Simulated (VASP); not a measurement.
# FeBiO3: magnetic orders, part 2 of 2

Wanted: the lowest of several collinear orders of FeBiO3. The start is a cell from a database of measured crystal structures.

VASP 6.6.1, plane waves and PAW; the level of theory is named at each step.

Still holding for the runs below: The magnetic state follows from one typed start and may not be the lowest.

So far, largest spin moment in the PAW sphere (μB): step 2 (magnetic order, 10 atoms, start order ferro, PBE, DFT+U, from parallel moments) 4.35; step 3 (magnetic order, 20 atoms, start order antiferro q=(0,1/2,1/2)) 4.24.

### 4. Magnetic order, 20 atoms, start order antiferro q=(0,0,1/2) (continued)

Spin moment in the PAW sphere by atom:

```csv
atom,spin moment in the PAW sphere (μB)
Fe1,4.26
Fe2,-4.26
Fe3,4.26
Fe4,-4.26
Bi5,0.00
Bi6,0.00
Bi7,0.00
Bi8,0.00
O9,-0.04
O10,0.04
O11,0.16
O12,-0.16
O13,0.15
O14,-0.15
O15,0.04
O16,-0.04
O17,0.16
O18,-0.16
O19,-0.05
O20,0.05
```

The largest moment at the end is 4.26 μB, and the moments of the cell sum to 0.00 μB.

### 5. Magnetic order, 20 atoms, start order antiferro q=(1/2,1/2,1/2)

INCAR

```
SYSTEM = FeBiO3
PREC = Normal
ENCUT = 480
EDIFF = 1E-06
NELM = 150
ISMEAR = -1
SIGMA = 0.05
LREAL = Auto
ALGO = Normal
GGA = PE
NBANDS = 102
ISPIN = 2
MAGMOM = 4 -4 4 -4 0 0 0 0 0 0 0 0 0 0 0 0 0 0 0 0
LDAU = .TRUE.
LDAUTYPE = 2
LDAUL = 2 -1 -1
LDAUU = 4.5 0 0
LDAUJ = 0 0 0
LDAUPRINT = 1
LASPH = .TRUE.
LMAXMIX = 4
LORBIT = 11
LWAVE = .FALSE.
LCHARG = .FALSE.
KPAR = 4
AMIX = 0.2
BMIX = 1E-04
AMIX_MAG = 0.8
BMIX_MAG = 1E-04
```

POSCAR

```
FeBiO3
1.0
    5.5876000000      3.2260023642      9.2446666666
    0.0000000000      3.2260023642      9.2446666666
    2.7938000000     -1.6130011820      9.2446666666
Fe Bi O
4 4 12
Direct
    0.8894000000      0.2212000000      0.2212000000
    0.3894000000      0.2212000000      0.2212000000
    0.6394000000      0.7212000000      0.7212000000
    0.1394000000      0.7212000000      0.7212000000
    0.0000000000      0.0000000000      0.0000000000
    0.5000000000      0.0000000000      0.0000000000
    0.7500000000      0.5000000000      0.5000000000
    0.2500000000      0.5000000000      0.5000000000
    0.4658500000      0.5233000000      0.9423000000
    0.9658500000      0.5233000000      0.9423000000
    0.0108500000      0.3973000000      0.5233000000
    0.5108500000      0.3973000000      0.5233000000
    0.5918500000      0.9423000000      0.3973000000
    0.0918500000      0.9423000000      0.3973000000
    0.7608500000      0.0233000000      0.8973000000
    0.2608500000      0.0233000000      0.8973000000
    0.3418500000      0.8973000000      0.4423000000
    0.8418500000      0.8973000000      0.4423000000
    0.2158500000      0.4423000000      0.0233000000
    0.7158500000      0.4423000000      0.0233000000
```

KPOINTS

```
Automatic mesh
0
Gamma
4 8 8
0 0 0
```

PAW data sets: Fe, Bi_d and O (PBE family, release 64).

On the command line:

```
$ mpirun -np 4 vasp_std
```

The job ended after 23 min (4 MPI ranks of Intel Xeon 6975P-C (Granite Rapids), shared host; peak memory 6 GiB).

Spin moment in the PAW sphere by atom:

```
atom  spin moment in the PAW sphere (μB)
 Fe1                                4.26
 Fe2                               -4.26
 Fe3                                4.26
 Fe4                               -4.26
 Bi5                                0.00
 Bi6                                0.00
 Bi7                               -0.01
 Bi8                                0.01
  O9                               -0.05
 O10                                0.05
 O11                               -0.05
 O12                                0.05
 O13                               -0.05
 O14                                0.05
 O15                               -0.16
 O16                                0.16
 O17                               -0.16
 O18                                0.16
 O19                               -0.16
 O20                                0.16
```

The largest moment at the end is 4.26 μB, and the moments of the cell sum to 0.00 μB.

### 6. Magnetic order, 10 atoms, start order antiferro

System of this step: FeBiO3. The structure is trigonal, space group R3c (No. 161). The conventional cell has a = 5.588 Å, b = 5.588 Å, c = 13.867 Å, α = 90.00°, β = 90.00°, γ = 120.00°. Nearest to Fe lie 6 O at 1.94 to 2.12 Å. Bi has 6 O at 2.31 to 2.52 Å nearest. Nearest to O lie 2 Fe at 1.94 to 2.12 Å and 2 Bi at 2.31 to 2.52 Å. Farther neighbours and most contacts between anions are not listed.

INCAR, as its differences from that of step 5:

```diff
@@ -7,8 +7,8 @@
 SIGMA = 0.05
-LREAL = Auto
+LREAL = .FALSE.
 ALGO = Normal
 GGA = PE
-NBANDS = 102
+NBANDS = 51
 ISPIN = 2
-MAGMOM = 4 -4 4 -4 0 0 0 0 0 0 0 0 0 0 0 0 0 0 0 0
+MAGMOM = 4 -4 0 0 0 0 0 0 0 0
 LDAU = .TRUE.
```

POSCAR

```
FeBiO3
1.0
    2.7938000000      1.6130011821      4.6223333333
   -2.7938000000      1.6130011821      4.6223333333
    0.0000000000     -3.2260023641      4.6223333333
Fe Bi O
2 2 6
Direct
    0.2212000000      0.2212000000      0.2212000000
    0.7212000000      0.7212000000      0.7212000000
    0.0000000000      0.0000000000      0.0000000000
    0.5000000000      0.5000000000      0.5000000000
    0.3973000000      0.5233000000      0.9423000000
    0.9423000000      0.3973000000      0.5233000000
    0.5233000000      0.9423000000      0.3973000000
    0.4423000000      0.0233000000      0.8973000000
    0.0233000000      0.8973000000      0.4423000000
    0.8973000000      0.4423000000      0.0233000000
```

KPOINTS

```
Automatic mesh
0
Gamma
8 8 8
0 0 0
```

On the command line:

```
$ mpirun -np 4 vasp_std
```

It took 1.7 min on 4 MPI ranks; peak memory 2.2 GiB.

Spin moment in the PAW sphere by atom:

```
atom  spin moment in the PAW sphere (μB)
 Fe1                                4.20
 Fe2                               -4.20
 Bi3                                0.00
 Bi4                                0.00
  O5                                0.04
  O6                                0.04
  O7                                0.04
  O8                               -0.04
  O9                               -0.04
 O10                               -0.04
```

The largest moment at the end is 4.20 μB, and the moments of the cell sum to 0.00 μB.

### 7. Summary

This step: collinear magnetic orders, PBE, DFT+U (Fe d 4.5 eV); plane waves and PAW (VASP 6.6.1).

No new run; the numbers come from the runs before.

Numbers from this step:

- mean moment in the lowest run: 4.197 μB

Orders, by row:

```csv
order,signs,energy above the lowest (meV/magnetic atom),total moment (μB),mean moment on carriers (μB),gap on the mesh (eV),"signs at the end, of the atoms given a moment"
ferro,++,218.2,10,4.348,1.523,++
"antiferro q=(0,1/2,1/2)",+-+-,58.63,0,4.24,2.234,+-+-
"antiferro q=(0,0,1/2)",+-+-,92.97,4.00e-7,4.263,2.226,+-+-
"antiferro q=(1/2,1/2,1/2)",+-+-,95.82,0,4.264,2.225,+-+-
antiferro,+-,0,0,4.197,2.426,+-
```

### 8. Results

* lowest order: antiferro
* mean moment in the lowest run: 4.20 μB

In words: The lowest run started as antiferro and holds 4.20 μB on average over the atoms that were given a moment; the next state, from antiferro q=(0,1/2,1/2), lies 58.6 meV a magnetic atom higher. It ends with the signs +- and a net moment of 0.00 μB a cell: opposed moments that cancel. The cell was not relaxed for each state; their pressures run from 2.8 to 4.0 GPa, which can move the order. Only these collinear orders were tried, and their comparison leaves spin-orbit coupling out.

[Lines on the potential files, build, host, timing and source positions are cut from VASP's logs without a mark.]

[Logs are printed without paths, hosts, clocks, repeated set-up lines and the standing remarks that a program may print on its own settings, such as how far it seeks lower states.]

[Hosts, paths, dates, database ids (printed as entryN), source tags and the programs' standing remarks are cut or masked in the printed files.]

[Runs that stopped without an error message from VASP are left out.]

[In band tables of VASP the shares of atoms and orbitals are scaled to a sum of 1 inside the atoms' spheres.]
